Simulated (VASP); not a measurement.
## Dynamics of Cs2PdCl4 at finite temperature

Wanted: temperature, pressure and structure of Cs2PdCl4 along a short trajectory. The start is a cell from a database of measured crystal structures.

Main program and level: VASP 6.6.1; PBEsol; plane waves and PAW (Cs_sv, Pd, Cl).

Report form: the programs' logs are mostly left out.

## Step 1: Set-up

The structure is tetragonal, space group P4/mmm (No. 123). Conventional cell: a = 7.416 Å, b = 7.416 Å, c = 4.679 Å, α = 90.00°, β = 90.00°, γ = 90.00°. Nearest to Cs lie 8 Cl at 3.53 Å. Nearest to Pd lie 4 Cl at 2.32 Å. Nearest to Cl lie 1 Pd at 2.32 Å and 4 Cs at 3.53 Å. Farther neighbours and most contacts between anions are not listed.

As a file:

```xyz
7
Lattice="7.4158 0.0000 0.0000 0.0000 7.4158 0.0000 0.0000 0.0000 4.6792" Properties=species:S:1:pos:R:3 pbc="T T T"
Cs    3.7079    0.0000    2.3396
Cs    0.0000    3.7079    2.3396
Pd    0.0000    0.0000    0.0000
Cl    1.6389    5.7769    0.0000
Cl    5.7769    5.7769    0.0000
Cl    5.7769    1.6389    0.0000
Cl    1.6389    1.6389    0.0000
```

## Step 2: Relax the host

The later steps need the crystal at this functional's own lattice; a raised cutoff keeps the stress reliable while the cell changes.

Contents of INCAR:

```
SYSTEM = Cs2PdCl4
PREC = Accurate
ENCUT = 350
EDIFF = 1E-06
NELM = 120
ISMEAR = 0
SIGMA = 0.1
LREAL = .FALSE.
ALGO = Normal
GGA = PS
NBANDS = 35
LORBIT = 11
LWAVE = .FALSE.
LCHARG = .FALSE.
KPAR = 4
IBRION = 2
NSW = 40
ISIF = 3
EDIFFG = -0.02
POTIM = 0.4
```

Contents of POSCAR:

```
Cs2PdCl4
1.0
    7.4158000000      0.0000000000      0.0000000000
    0.0000000000      7.4158000000      0.0000000000
    0.0000000000      0.0000000000      4.6792000000
Cs Pd Cl
2 1 4
Direct
    0.5000000000      0.0000000000      0.5000000000
    0.0000000000      0.5000000000      0.5000000000
    0.0000000000      0.0000000000      0.0000000000
    0.2210000000      0.7790000000      0.0000000000
    0.7790000000      0.7790000000      0.0000000000
    0.7790000000      0.2210000000      0.0000000000
    0.2210000000      0.2210000000      0.0000000000
```

Contents of KPOINTS:

```
Automatic mesh
0
Gamma
3 3 4
0 0 0
```

Potentials, in the order of the species: Cs_sv, Pd and Cl (PBE family, release 64).

Started as:

```bash
mpirun -np 4 vasp_std
```

It took 69 s on 4 MPI ranks of AMD EPYC 7R43, shared host; peak memory 0.96 GiB; 4.5 min of CPU time.

The gap is read on the k-mesh alone, so it is an upper bound where the band edges lie off the mesh. The PAW data sets were made with PBE, which is usual practice but a small mismatch for other functionals. The run keeps the 16 symmetry operations of its start, so it cannot find a distortion of lower symmetry.

Step by step:

```
step  energy less that of the first step (eV)  largest force (eV/Å)  pressure (GPa)  volume (Å³)
   1                                   0.0000                0.2487           -0.74       257.33
   2                                  -0.0159                0.0666            0.03       252.28
   3                                  -0.0163                0.0263           -0.07       252.88
   4                                  -0.0168                0.0201           -0.05       252.36
   5                                  -0.0177                0.0008           -0.01       250.80
```

| conventional cell, symmetrised | before | after | change |
| --- | --- | --- | --- |
| a (Å) | 7.416 | 7.358 | -0.8 % |
| b (Å) | 7.416 | 7.358 | -0.8 % |
| c (Å) | 4.679 | 4.633 | -1.0 % |
| volume (Å³/atom) | 36.76 | 35.83 | -2.5 % |

Final coordinates:

```xyz
7
Lattice="7.3575 0.0000 0.0000 0.0000 7.3575 0.0000 0.0000 0.0000 4.6330" Properties=species:S:1:pos:R:3 pbc="T T T"
Cs    3.6788    0.0000    2.3165
Cs    0.0000    3.6788    2.3165
Pd    0.0000    0.0000    0.0000
Cl    1.6224    5.7351    0.0000
Cl    5.7351    5.7351    0.0000
Cl    5.7351    1.6224    0.0000
Cl    1.6224    1.6224    0.0000
```

A gap read on the k-mesh alone can miss the band edges.

Numbers from this step:

| Property | Result |
| --- | --- |
| electronic cycles | 46 |
| electrons | 56 |
| free energy (TOTEN) | -25.73 eV |
| Fermi energy | 0.2825 eV |
| metallic | no |
| gap on the k-mesh | 1.910 eV |
| least direct gap on the k-mesh | 1.910 eV |

The run ended after 5 ionic steps, 0.018 eV below its first step, once forces and stress met EDIFFG = -0.02.

## Step 3: Molecular dynamics

System of this step: Cs2PdCl4. Symmetry: P4/mmm, No. 123, tetragonal system. The conventional cell has a = 7.358 Å, b = 7.358 Å, c = 4.633 Å, α = 90.00°, β = 90.00°, γ = 90.00°. Cs has 8 Cl at 3.50 Å nearest. Nearest to Pd lie 4 Cl at 2.29 Å. Nearest to Cl lie 1 Pd at 2.29 Å and 4 Cs at 3.50 Å. Farther neighbours and most contacts between anions are not listed.

Few k-points, a looser threshold and, at fixed cell, a modest cutoff make many steps affordable, at some cost in the accuracy of forces and more in that of pressure. The electronic smearing is set to the highest ionic temperature of the stage, and to no less than 300 K.

Contents of INCAR:

```
SYSTEM = Cs2PdCl4
PREC = Normal
ENCUT = 230
EDIFF = 1E-04
NELM = 120
ISMEAR = -1
SIGMA = 0.1723
LREAL = Auto
ALGO = VeryFast
GGA = PS
LWAVE = .FALSE.
LCHARG = .FALSE.
NCORE = 4
IBRION = 0
NSW = 250
POTIM = 2
TEBEG = 2000
TEEND = 2000
ISYM = 0
ISIF = 2
NELMIN = 4
MAXMIX = 40
NBLOCK = 1
RANDOM_SEED = 205121 0 0
NWRITE = 1
MDALGO = 5
CSVR_PERIOD = 20
```

Contents of POSCAR:

```
Cs2PdCl4
1.0
    7.3575368687      7.3575368687      0.0000000000
   -7.3575368687      7.3575368687      0.0000000000
    0.0000000000      0.0000000000      9.2659298806
Cs Pd Cl
8 4 16
Direct
    0.2500000000      0.7500000000      0.2500000000
    0.2500000000      0.7500000000      0.7500000000
    0.7500000000      0.2500000000      0.2500000000
    0.7500000000      0.2500000000      0.7500000000
    0.2500000000      0.2500000000      0.2500000000
    0.2500000000      0.2500000000      0.7500000000
    0.7500000000      0.7500000000      0.2500000000
    0.7500000000      0.7500000000      0.7500000000
    0.0000000000      0.0000000000      0.0000000000
    0.0000000000      0.0000000000      0.5000000000
    0.5000000000      0.5000000000      0.0000000000
    0.5000000000      0.5000000000      0.5000000000
    0.5000000000      0.2794928341      0.0000000000
    0.5000000000      0.2794928341      0.5000000000
    0.0000000000      0.7794928341      0.0000000000
    0.0000000000      0.7794928341      0.5000000000
    0.7794928341      0.0000000000      0.0000000000
    0.7794928341      0.0000000000      0.5000000000
    0.2794928341      0.5000000000      0.0000000000
    0.2794928341      0.5000000000      0.5000000000
    0.5000000000      0.7205071659      0.0000000000
    0.5000000000      0.7205071659      0.5000000000
    0.0000000000      0.2205071659      0.0000000000
    0.0000000000      0.2205071659      0.5000000000
    0.2205071659      0.0000000000      0.0000000000
    0.2205071659      0.0000000000      0.5000000000
    0.7205071659      0.5000000000      0.0000000000
    0.7205071659      0.5000000000      0.5000000000
```

Contents of KPOINTS:

```
Automatic mesh
0
Gamma
1 1 1
0 0 0
```

Started as:

```bash
mpirun -np 4 vasp_gam
```

The job ended after 9.2 min (4 MPI ranks; peak memory 0.49 GiB).

The trajectory, sampled:

```
time (fs)  T (K)  potential (meV/atom)
      2.0   2138                   0.0
     36.0   1704                 100.6
     68.0   2183                 203.2
    102.0   2054                 230.4
    134.0   1817                 226.2
    168.0   1813                 264.1
    202.0   1716                 275.9
    234.0   2292                 309.7
    268.0   2069                 313.2
    300.0   1968                 352.5
    334.0   2092                 287.3
    368.0   1664                 339.5
    400.0   2514                 287.7
    434.0   2159                 332.2
    466.0   2137                 378.4
    500.0   2669                 335.8
```

Mean square displacement at the end: Cs 3.9 Å², Pd 0.83 Å², Cl 1.9 Å².

Positions (Å) and forces (eV/Å) at 500.0 fs:

```xyz
28
Lattice="7.358 7.358 0.000 -7.358 7.358 0.000 0.000 0.000 9.266" Properties=species:S:1:pos:R:3:forces:R:3 pbc="T T T"
Cs   -3.402   11.102    1.897    0.037   -0.267   -0.009
Cs   -3.357    7.904    6.599    0.135   -0.384    0.175
Cs    5.019    7.539    2.961   -0.218   -0.396   -0.453
Cs    3.026    5.742    7.172    1.597   -1.036    0.330
Cs   -2.358    4.038    1.917    0.699    0.646    0.288
Cs   -1.117    2.909    6.889    0.567    0.941    0.528
Cs    1.475    9.917    2.522   -0.240    0.161   -0.648
Cs   -0.091   10.757    6.654    0.466   -0.034    0.258
Pd   -0.143    0.811    0.264    0.127   -1.033    0.758
Pd   -6.535    6.835    4.466    0.675   -0.174    0.438
Pd   -0.752    7.554    9.254    1.114   -2.044   -0.430
Pd    0.364    6.421    4.632    2.901   -1.117    0.616
Cl    0.310    5.562    0.283   -0.832   -0.331    0.535
Cl    2.484    4.815    4.410   -1.133    0.134   -0.258
Cl   -5.507    7.029    0.503   -1.152    0.890   -0.246
Cl   -4.272    5.768    3.739   -1.569    0.642    0.519
Cl   -0.864   12.992    0.314   -0.319    0.993   -0.276
Cl   -0.111   12.284    3.931   -0.917   -0.936   -0.601
Cl   -2.907    6.865    0.548    1.138   -0.191    0.139
Cl   -1.554    5.450    5.366    0.198   -0.135   -0.612
Cl   -1.726    9.482    8.989   -0.399    1.728   -0.165
Cl   -0.757    8.145    4.277   -2.047    2.267   -0.486
Cl    4.851    9.002    9.252    0.251   -0.762    0.280
Cl    6.361    7.696    5.660   -0.074   -1.910   -0.347
Cl    0.928    2.898    1.095   -0.681   -1.374   -0.457
Cl   -5.837    8.809    5.069    0.934    1.444   -0.321
Cl    1.237    7.624    7.953   -1.633    2.768    0.755
Cl    2.146    8.083    4.924    0.355   -0.474   -0.262
```

This step gave:

- electronic cycles: 1027
- electrons: 224
- mean temperature over the second half: 2120 K
- mean potential energy over the second half: -3.312 eV/atom

The pair distribution g(r) has structure finer than the step of the table below, so its rows give means over 0.25 Å, whole bins alone (the curve runs from 0.0429 to 5.96 Å). Peaks (Å: height): Cl-Cl 3.471: 1.96, 5.700: 1.28; Cl-Cs 3.129: 3.21, 3.557: 2.52; Cl-Pd 2.271: 8.20, 5.529: 1.58; Cs-Cs 3.986: 1.37, 4.671: 1.29, 4.843: 1.78, 5.357: 1.68; Cs-Pd 3.729: 3.14, 4.071: 2.74, 4.586: 2.34, 5.100: 1.64.

Second half of the stage. Table of pair distribution g(r) by r; means over each step:

```
r (Å)   Cl-Cl   Cl-Cs  Cl-Pd   Cs-Cs  Cs-Pd  Pd-Pd
 1.75       0       0      0       0      0      0
 2.00       0       0   1.32       0      0      0
 2.25       0       0   6.95       0      0      0
 2.50  0.0427  0.0260   4.69       0      0      0
 2.75   0.476   0.420   1.17       0      0      0
 3.00   0.922    2.00  0.144  0.0306      0      0
 3.25    1.67    2.77      0   0.369  0.382      0
 3.50    1.67    2.20  0.245   0.586   1.63      0
 3.75   0.915    1.67  0.275   0.796   2.49  0.511
 4.00   0.761    1.09  0.423   0.843   2.15   1.23
 4.25   0.759   0.865  0.508   0.482   1.85  0.527
 4.50   0.812   0.591  0.528   0.876   1.39  0.425
 4.75   0.905   0.695  0.772    1.32   1.74   1.55
 5.00   0.977   0.746   1.07    1.45   1.46   1.59
 5.25    1.05   0.840   1.16    1.24   1.17  0.149
 5.50    1.08   0.925   1.34    1.20  0.885  0.842
 5.75    1.17   0.899  0.974    1.03  0.741  0.312
```

Beyond half the shortest lattice vector, 4.6 Å, g(r) counts periodic images.

From every step, with the plain mean of all displacements taken off; figures from the saved frames alone differ a little. Mean square displacement against time:

```csv
time (fs),Cs (Å²),Pd (Å²),Cl (Å²)
10,0.0037,0.0049,0.0139
20,0.0159,0.0175,0.0540
30,0.0356,0.0307,0.106
40,0.0645,0.0455,0.167
50,0.106,0.0696,0.236
60,0.164,0.109,0.309
70,0.237,0.165,0.374
80,0.318,0.227,0.423
90,0.408,0.288,0.463
100,0.512,0.343,0.502
110,0.620,0.387,0.539
120,0.739,0.421,0.578
130,0.872,0.451,0.622
140,1.00,0.477,0.661
150,1.15,0.499,0.694
160,1.31,0.51,0.722
170,1.47,0.502,0.753
180,1.63,0.484,0.785
190,1.78,0.468,0.809
200,1.94,0.457,0.829
210,2.08,0.451,0.844
220,2.23,0.448,0.860
230,2.37,0.444,0.884
240,2.51,0.429,0.924
250,2.65,0.410,0.975
260,2.77,0.399,1.02
270,2.88,0.401,1.05
280,2.99,0.411,1.08
290,3.10,0.431,1.10
300,3.20,0.457,1.12
310,3.29,0.482,1.14
320,3.37,0.501,1.15
330,3.43,0.513,1.16
340,3.49,0.524,1.19
350,3.55,0.539,1.23
360,3.59,0.561,1.29
370,3.63,0.592,1.34
380,3.65,0.635,1.38
390,3.67,0.687,1.41
400,3.69,0.747,1.44
410,3.71,0.807,1.47
420,3.72,0.862,1.49
430,3.75,0.909,1.50
440,3.78,0.940,1.51
450,3.82,0.948,1.54
460,3.86,0.939,1.58
470,3.90,0.916,1.64
480,3.93,0.882,1.72
490,3.96,0.847,1.80
```

## Step 4: What came out

```yaml
stage_1_csvr_2000_to_2000_k: mean temperature over the second half 2120 K
```

What this shows: Over the second half of the last stage the temperature averages 2120 K, against a target of 2000 K at its end. The stage lasts 498 fs, and over its second half the mean square displacements average 3.5 Å² for Cs, 0.66 Å² for Pd and 1.3 Å² for Cl. The run is short and the cell small, so averages carry sampling noise and a crystal can overheat past its melting point. Pair distances beyond half the cell's width count periodic images.

[Lines on the potential files, build, host, timing and source positions are cut from VASP's logs without a mark.]

[Logs are printed without paths, hosts, clocks, repeated set-up lines and the standing remarks that a program may print on its own settings, such as how far it seeks lower states.]

[Hosts, paths, dates, database ids (printed as entryN), source tags and the programs' standing remarks are cut or masked in the printed files.]

[Runs that stopped without an error message from VASP are left out.]
